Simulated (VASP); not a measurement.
# SrMg (P4/mmm) in VASP: further runs, part 2 of 2

VASP 6.6.1.

### Step 3. Single point, PBEsol

Contents of INCAR:

```
PREC = Accurate
ENCUT = 520
EDIFF = 1E-7
ISMEAR = 0
SIGMA = 0.15
LREAL = False
LASPH = True
NELM = 60
ALGO = Fast
ISIF = 2
LWAVE = False
LCHARG = True
GGA = PS
LELF = True
LVHAR = True
NBANDS = 13
```

Contents of KPOINTS:

```
Automatic mesh
0
Gamma
  14 14 14
```

Contents of POSCAR:

```
SrMg
1.0
    3.4746799150      0.0000000000      0.0000000000
    0.0000000000      3.4746799150      0.0000000000
    0.0000000000      0.0000000000      4.9131973998
Sr Mg
1 1
Direct
    0.5000000000      0.5000000000      0.5000000000
    0.0000000000      0.0000000000      0.0000000000
```

Potentials or basis: VASP PAW PBE potentials, release 64 (Sr_sv, Mg).

Run with:

```sh
$ cat potpaw_PBE.64/Sr_sv/POTCAR potpaw_PBE.64/Mg/POTCAR > POTCAR
$ mpirun -np 1 vasp_std > vasp.out
```

OUTCAR:

```text
PREC = Accurate
   ENCUT = 520
   EDIFF = 1E-7
   ISMEAR = 0
   LREAL = False
   LASPH = True
   NELM = 60
   ISIF = 2
   GGA = PS

 ion  position               nearest neighbor table
   1  0.500  0.500  0.500-   2 3.47   2 3.47   2 3.47   2 3.47   2 3.47   2 3.47   2 3.47   2 3.47

   2  0.000  0.000  0.000-   1 3.47   1 3.47   1 3.47   1 3.47   1 3.47   1 3.47   1 3.47   1 3.47

  LATTYP: Found a simple tetragonal cell.
 ALAT       =     3.4746799150
 C/A-ratio  =     1.4140000000

  Lattice vectors:

 A1 = (   3.4746799150,   0.0000000000,   0.0000000000)
 A2 = (   0.0000000000,   3.4746799150,   0.0000000000)
 A3 = (   0.0000000000,   0.0000000000,   4.9131973998)

Analysis of symmetry for initial positions (statically):
=====================================================================
 Subroutine PRICEL returns:
 Original cell was already a primitive cell.

 Routine SETGRP: Setting up the symmetry group for a
 simple tetragonal supercell.

 Subroutine GETGRP returns: Found 16 space group operations
 (whereof 16 operations were pure point group operations)
 out of a pool of 16 trial point group operations.

The static configuration has the point symmetry D_4h.

Analysis of symmetry for dynamics (positions and initial velocities):
=====================================================================
 Subroutine PRICEL returns:
 Original cell was already a primitive cell.

 Routine SETGRP: Setting up the symmetry group for a
 simple tetragonal supercell.

 Subroutine GETGRP returns: Found 16 space group operations
 (whereof 16 operations were pure point group operations)
 out of a pool of 16 trial point group operations.

The dynamic configuration has the point symmetry D_4h.

 Subroutine INISYM returns: Found 16 space group operations
 (whereof 16 operations are pure point group operations),
 and found     1 'primitive' translations

----------------------------------------------------------------------------------------
[... 118 lines left out ...]
   GGA     = PS    functional components
   LHFCALC =     F    Hartree Fock is set to
   AEXX    =    0.0000 exact exchange contribution
   IVDW    =     0    specifies the selected vdW correction
   LEPSILON=     F    determine dielectric tensor
   LRPA    =     F    only Hartree local field effects (RPA)
 non-spin polarized calculation
 RMM-DIIS sequential band-by-band and
 Gauss-broadening in eV      SIGMA  =   0.15
  energy-cutoff  :      520.00
  volume of cell :       59.32
 maximum number of plane-waves:      1636
 NGX is ok and might be reduce to    28
   NGX = 13   NGY = 13   NGZ = 19

 number of electron      12.0000000 magnetization

 Free energy of the ion-electron system (eV)
  ---------------------------------------------------
  ext. energy  EPLUGINS =         0.00000000
  ---------------------------------------------------
  free energy    TOTEN  =        -3.40915569 eV

  energy without entropy =       -3.39077164  energy(sigma->0) =       -3.39996366

 E-fermi :   2.6895     XC(G=0):  -8.7214

 val. band max:        2.6849326123   @ k =   0.5000   0.3571   0.2143
 cond. band min:       2.6905923813   @ k =   0.3571   0.2143   0.2143
 fundamental gap:      0.0056597690
 Fermi energy:         2.6894936366

 k-point     1 :       0.0000    0.0000    0.0000
  band No.  band energies     occupation
      1     -32.9131      2.00000
      2     -14.9872      2.00000
      3     -14.6669      2.00000
      4     -14.6669      2.00000
      5      -2.5830      2.00000
      6       2.4111      1.99134
      7       3.6586      0.00000
      8       3.9839      0.00000
      9       7.7250      0.00000
     10       7.7250      0.00000
     11       9.4499      0.00000
     12       9.4499      0.00000
     13       9.5184      0.00000
[... 354 lines left out ...]
  band No.  band energies     occupation
      1     -32.8352      2.00000
      2     -15.2376      2.00000
      3     -14.8960      2.00000
      4     -14.8707      2.00000
      5      -0.2618      2.00000
      6       2.6570      1.24102
      7       3.3929      0.00000
      8       4.2302      0.00000
      9       5.6976      0.00000
     10       5.8503      0.00000
     11       7.8847      0.00000
     12       8.5302      0.00000
     13      10.5199      0.00000

 [... further k-points ...]
[... 5 lines left out ...]
  --------------------------------------------------------------------------------------
  -------------------------------------------------------------------------------------
  Total        2.0477088      2.0477088      0.9900205      0.0000000     -0.0000000      0.0000000
  in kB       55.3076173     55.3076173     26.7399732      0.0000000     -0.0000000      0.0000000
  external PRESSURE =      45.7850692 kB  Pullay stress =       0.0000000 kB

 VOLUME and BASIS-vectors are now :
 -----------------------------------------------------------------------------
  energy-cutoff  :      520.00
  volume of cell :       59.32
      direct lattice vectors                 reciprocal lattice vectors
     3.474679915  0.000000000  0.000000000     0.287796293  0.000000000  0.000000000
     0.000000000  3.474679915  0.000000000     0.000000000  0.287796293  0.000000000
     0.000000000  0.000000000  4.913197400     0.000000000  0.000000000  0.203533446

 POSITION                                       TOTAL-FORCE (eV/Angst)
 -----------------------------------------------------------------------------------
      1.73734      1.73734      2.45660         0.000000      0.000000      0.000000
      0.00000      0.00000      0.00000         0.000000      0.000000      0.000000
 -----------------------------------------------------------------------------------
    total drift:                                0.000000      0.000000      0.000000

  FREE ENERGIE OF THE ION-ELECTRON SYSTEM (eV)
  ---------------------------------------------------
  free  energy   TOTEN  =        -3.4091556869 eV

  energy  without entropy=       -3.3907716383  energy(sigma->0) =       -3.39996366
```

OSZICAR:

```text
N       E                     dE             d eps       ncg     rms          rms(c)
DAV:   1     0.447558940732E+02    0.44756E+02   -0.56431E+03  7608   0.769E+02
DAV:   2    -0.668029265354E+00   -0.45424E+02   -0.44049E+02  9615   0.162E+02
DAV:   3    -0.338780764888E+01   -0.27198E+01   -0.26987E+01 12324   0.302E+01
DAV:   4    -0.349092042775E+01   -0.10311E+00   -0.10305E+00  9438   0.431E+00
DAV:   5    -0.349376791506E+01   -0.28475E-02   -0.28474E-02 11129   0.581E-01    0.188E+01
RMM:   6    -0.342727278919E+01    0.66495E-01   -0.33547E-02  7750   0.106E+00    0.105E+01
RMM:   7    -0.341035433552E+01    0.16918E-01   -0.45425E-02  9406   0.145E+00    0.429E-01
RMM:   8    -0.340896060504E+01    0.13937E-02   -0.56675E-03  9647   0.428E-01    0.102E-01
RMM:   9    -0.340909766705E+01   -0.13706E-03   -0.12548E-03 11653   0.167E-01    0.507E-02
RMM:  10    -0.340913879272E+01   -0.41126E-04   -0.32429E-04 12658   0.630E-02    0.280E-02
RMM:  11    -0.340914847257E+01   -0.96798E-05   -0.84547E-05 12058   0.387E-02    0.772E-03
RMM:  12    -0.340915241491E+01   -0.39423E-05   -0.36973E-05 12853   0.203E-02    0.498E-03
RMM:  13    -0.340915399893E+01   -0.15840E-05   -0.12992E-05 12213   0.120E-02    0.259E-03
RMM:  14    -0.340915484115E+01   -0.84222E-06   -0.64556E-06 11117   0.758E-03    0.548E-04
RMM:  15    -0.340915521908E+01   -0.37793E-06   -0.32856E-06  9949   0.467E-03    0.735E-04
RMM:  16    -0.340915551476E+01   -0.29568E-06   -0.17361E-06  8954   0.365E-03    0.365E-04
RMM:  17    -0.340915562022E+01   -0.10546E-06   -0.95757E-07  7237   0.240E-03    0.311E-04
RMM:  18    -0.340915568694E+01   -0.66725E-07   -0.53007E-07  6210   0.176E-03
   1 F= -.34091557E+01 E0= -.33999637E+01  d E =-.183840E-01
```

stdout:

```text
POSCAR found type information on POSCAR SrMg
 POSCAR found :  2 types and       2 ions
 scaLAPACK will be used
 -----------------------------------------------------------------------------
|                                                                             |
[... 29 lines left out ...]
WARNING in EDDRMM: call to ZHEGV failed, returncode =   8  4     11
 num prob  num prob  num prob RMM:  17    -0.340915562022E+01   -0.10546E-06   -0.95757E-07  7237   0.240E-03    0.311E-04
WARNING in EDDRMM: call to ZHEGV failed, returncode =   6  3     11
WARNING in EDDRMM: call to ZHEGV failed, returncode =   8  4      5
WARNING in EDDRMM: call to ZHEGV failed, returncode =   6  3      8
 num prob WARNING in EDDRMM: call to ZHEGV failed, returncode =   6  3      9
```

It took 2.2 min on 1 thread of Intel Xeon 6975P-C (Granite Rapids), shared host; peak memory 0.38 GiB.

What came out:

| Item | Value |
| --- | --- |
| Free energy | -3.4092 eV |
| Pressure | 4.6 GPa |
| Band gap on the k mesh | none (metal or under the smearing width) |

Caveat: the PAW data sets were made with another functional, which shifts forces and pressure a little.

### Step 4. Single point, PBEsol

Contents of INCAR:

```
  PREC = Accurate
  ENCUT = 520
  EDIFF = 1E-6
  ISMEAR = 0
  SIGMA = 0.15
  LREAL = False
  LASPH = True
  NELM = 100
  ALGO = Fast
  ISIF = 2
  LWAVE = False
  LCHARG = False
  GGA = PS
  NBANDS = 13
```

KPOINTS is that of step 3.

Contents of POSCAR:

```
SrMg
1.0
    4.1171020487      0.0000000000      0.0000000000
    0.0000000000      4.1171020487      0.0000000000
    0.0000000000      0.0000000000      3.4995367414
Sr Mg
1 1
Direct
    0.5000000000      0.5000000000      0.5000000000
    0.0000000000      0.0000000000      0.0000000000
```

Run with:

```sh
$ cat potpaw_PBE.64/Sr_sv/POTCAR potpaw_PBE.64/Mg/POTCAR > POTCAR
$ mpirun -np 1 vasp_std > vasp.out
```

It took 78 s on 1 thread of Intel Xeon 6975P-C (Granite Rapids), shared host; peak memory 0.37 GiB.

The run converged. Its results:

* Free energy: -3.4806 eV
* Pressure: 5.0 GPa
* Band gap on the k mesh: none (metal or under the smearing width)

Stress tensor (GPa, compression positive):
```
3.74 0.00 0.00
0.00 3.74 0.00
0.00 0.00 7.44
```

Levels at points of the mesh, in eV from the Fermi level:
```tsv
k point	band 4	band 5	band 6	band 7	band 8	band 9
(0.00, 0.00, 0.00)	-17.30	-5.20	0.44	0.75	3.62	3.62
(0.50, 0.00, 0.00)	-17.29	-2.89	-2.55	1.43	1.71	4.01
(0.50, 0.50, 0.00)	-17.27	-2.74	-0.11	-0.11	0.08	4.56
(0.00, 0.00, 0.50)	-17.39	-2.07	-1.85	1.79	1.79	2.09
(0.50, 0.00, 0.50)	-17.37	-2.09	0.19	0.68	0.80	2.49
(0.50, 0.50, 0.50)	-17.53	-0.80	-0.80	-0.58	1.41	3.76
```

Caveat: the PAW data sets were made with another functional, which shifts forces and pressure a little.

### Step 5. Single point, PBEsol

Contents of INCAR:

```
ALGO = Fast
EDIFF = 1E-7
ENCUT = 520
GGA = PS
ISIF = 2
ISMEAR = 0
LASPH = True
LCHARG = True
LELF = True
LREAL = False
LVHAR = True
LWAVE = False
NBANDS = 13
NELM = 80
PREC = Accurate
SIGMA = 0.15
```

Contents of KPOINTS:

```
k-points
0
Gamma
  14 14 14
```

Contents of POSCAR:

```
SrMg
1.0
    3.6700405126      0.0000000000      0.0000000000
    0.0000000000      3.6700405126      0.0000000000
    0.0000000000      0.0000000000      4.4040486152
Sr Mg
1 1
Direct
    0.5000000000      0.5000000000      0.5000000000
    0.0000000000      0.0000000000      0.0000000000
```

Potentials or basis: VASP PAW PBE potentials, release 64 (Sr_sv, Mg).

Run with:

```sh
$ cat potpaw_PBE.64/Sr_sv/POTCAR potpaw_PBE.64/Mg/POTCAR > POTCAR
$ mpirun -np 1 vasp_std > vasp.out
```

OUTCAR:

```text
EDIFF = 1E-7
   ENCUT = 520
   GGA = PS
   ISIF = 2
   ISMEAR = 0
   LASPH = True
   LREAL = False
   NELM = 80
   PREC = Accurate

 ion  position               nearest neighbor table
   1  0.500  0.500  0.500-   2 3.40   2 3.40   2 3.40   2 3.40   2 3.40   2 3.40   2 3.40   2 3.40

   2  0.000  0.000  0.000-   1 3.40   1 3.40   1 3.40   1 3.40   1 3.40   1 3.40   1 3.40   1 3.40

  LATTYP: Found a simple tetragonal cell.
 ALAT       =     3.6700405126
 C/A-ratio  =     1.2000000000

  Lattice vectors:

 A1 = (   3.6700405126,   0.0000000000,   0.0000000000)
 A2 = (   0.0000000000,   3.6700405126,   0.0000000000)
 A3 = (   0.0000000000,   0.0000000000,   4.4040486152)

Analysis of symmetry for initial positions (statically):
=====================================================================
 Subroutine PRICEL returns:
 Original cell was already a primitive cell.

 Routine SETGRP: Setting up the symmetry group for a
 simple tetragonal supercell.

 Subroutine GETGRP returns: Found 16 space group operations
 (whereof 16 operations were pure point group operations)
 out of a pool of 16 trial point group operations.

[... 170 lines left out ...]
 Fermi energy:         2.6785661785

 k-point     1 :       0.0000    0.0000    0.0000
  band No.  band energies     occupation
      1     -32.8194      2.00000
      2     -14.8654      2.00000
      3     -14.7060      2.00000
      4     -14.7060      2.00000
      5      -2.5705      2.00000
      6       2.9105      0.02875
      7       3.5466      0.00000
      8       5.2907      0.00000
      9       7.5940      0.00000
     10       7.5940      0.00000
     11       8.3053      0.00000
     12       8.3053      0.00000
     13       8.7354      0.00000
[... 354 lines left out ...]
  band No.  band energies     occupation
      1     -32.7769      2.00000
      2     -15.0810      2.00000
      3     -14.8552      2.00000
      4     -14.7970      2.00000
      5      -0.4435      2.00000
      6       2.2540      1.99994
      7       3.9511      0.00000
      8       4.2380      0.00000
      9       5.4191      0.00000
     10       6.1112      0.00000
     11       8.0427      0.00000
     12       8.5833      0.00000
     13      10.7822      0.00000

 [... further k-points ...]
[... 5 lines left out ...]
  --------------------------------------------------------------------------------------
  -------------------------------------------------------------------------------------
  Total        1.9913341      1.9913341      1.3996921      0.0000000      0.0000000      0.0000000
  in kB       53.7849641     53.7849641     37.8050039      0.0000000      0.0000000      0.0000000
  external PRESSURE =      48.4583107 kB  Pullay stress =       0.0000000 kB

 VOLUME and BASIS-vectors are now :
 -----------------------------------------------------------------------------
  energy-cutoff  :      520.00
  volume of cell :       59.32
      direct lattice vectors                 reciprocal lattice vectors
     3.670040513  0.000000000  0.000000000     0.272476556  0.000000000  0.000000000
     0.000000000  3.670040513  0.000000000     0.000000000  0.272476556  0.000000000
     0.000000000  0.000000000  4.404048615     0.000000000  0.000000000  0.227063797

 POSITION                                       TOTAL-FORCE (eV/Angst)
 -----------------------------------------------------------------------------------
      1.83502      1.83502      2.20202         0.000000      0.000000      0.000000
      0.00000      0.00000      0.00000         0.000000      0.000000      0.000000
 -----------------------------------------------------------------------------------
    total drift:                                0.000000      0.000000      0.000000

  FREE ENERGIE OF THE ION-ELECTRON SYSTEM (eV)
  ---------------------------------------------------
  free  energy   TOTEN  =        -3.4985346001 eV

  energy  without entropy=       -3.4809438801  energy(sigma->0) =       -3.48973924
```

OSZICAR:

```text
N       E                     dE             d eps       ncg     rms          rms(c)
DAV:   1     0.464885910627E+02    0.46489E+02   -0.56154E+03  7576   0.770E+02
DAV:   2    -0.552075493013E+00   -0.47041E+02   -0.45731E+02  9521   0.164E+02
DAV:   3    -0.343505663079E+01   -0.28830E+01   -0.28644E+01 12493   0.312E+01
DAV:   4    -0.354073393516E+01   -0.10568E+00   -0.10562E+00  9562   0.427E+00
DAV:   5    -0.354318579002E+01   -0.24519E-02   -0.24517E-02 10978   0.541E-01    0.187E+01
RMM:   6    -0.351217305611E+01    0.31013E-01   -0.16905E-02  7646   0.994E-01    0.107E+01
RMM:   7    -0.349871480606E+01    0.13458E-01   -0.32463E-02  9104   0.143E+00    0.324E-01
RMM:   8    -0.349837908035E+01    0.33573E-03   -0.45555E-03 10256   0.370E-01    0.105E-01
RMM:   9    -0.349849358578E+01   -0.11451E-03   -0.94119E-04 11598   0.134E-01    0.551E-02
RMM:  10    -0.349852382215E+01   -0.30236E-04   -0.21998E-04 12443   0.511E-02    0.282E-02
RMM:  11    -0.349853085535E+01   -0.70332E-05   -0.55599E-05 12404   0.316E-02    0.889E-03
RMM:  12    -0.349853290369E+01   -0.20483E-05   -0.19610E-05 12519   0.143E-02    0.611E-03
RMM:  13    -0.349853375019E+01   -0.84650E-06   -0.67961E-06 11390   0.773E-03    0.651E-03
RMM:  14    -0.349853407517E+01   -0.32497E-06   -0.29061E-06 10182   0.487E-03    0.813E-03
RMM:  15    -0.349853438337E+01   -0.30820E-06   -0.13094E-06 10644   0.724E-03    0.187E-03
RMM:  16    -0.349853458400E+01   -0.20064E-06   -0.60194E-07  8336   0.409E-03    0.102E-03
RMM:  17    -0.349853460013E+01   -0.16121E-07   -0.27145E-07  6485   0.167E-03
   1 F= -.34985346E+01 E0= -.34897392E+01  d E =-.175907E-01
```

Wall time 2 min (1 thread of Intel Xeon 6975P-C (Granite Rapids), shared host); peak memory 0.37 GiB.

What came out:

| Item | Value |
| --- | --- |
| Free energy | -3.4985 eV |
| Pressure | 4.8 GPa |
| Band gap on the k mesh | none (metal or under the smearing width) |

Caveat: the PAW data sets were made with another functional, which shifts forces and pressure a little.
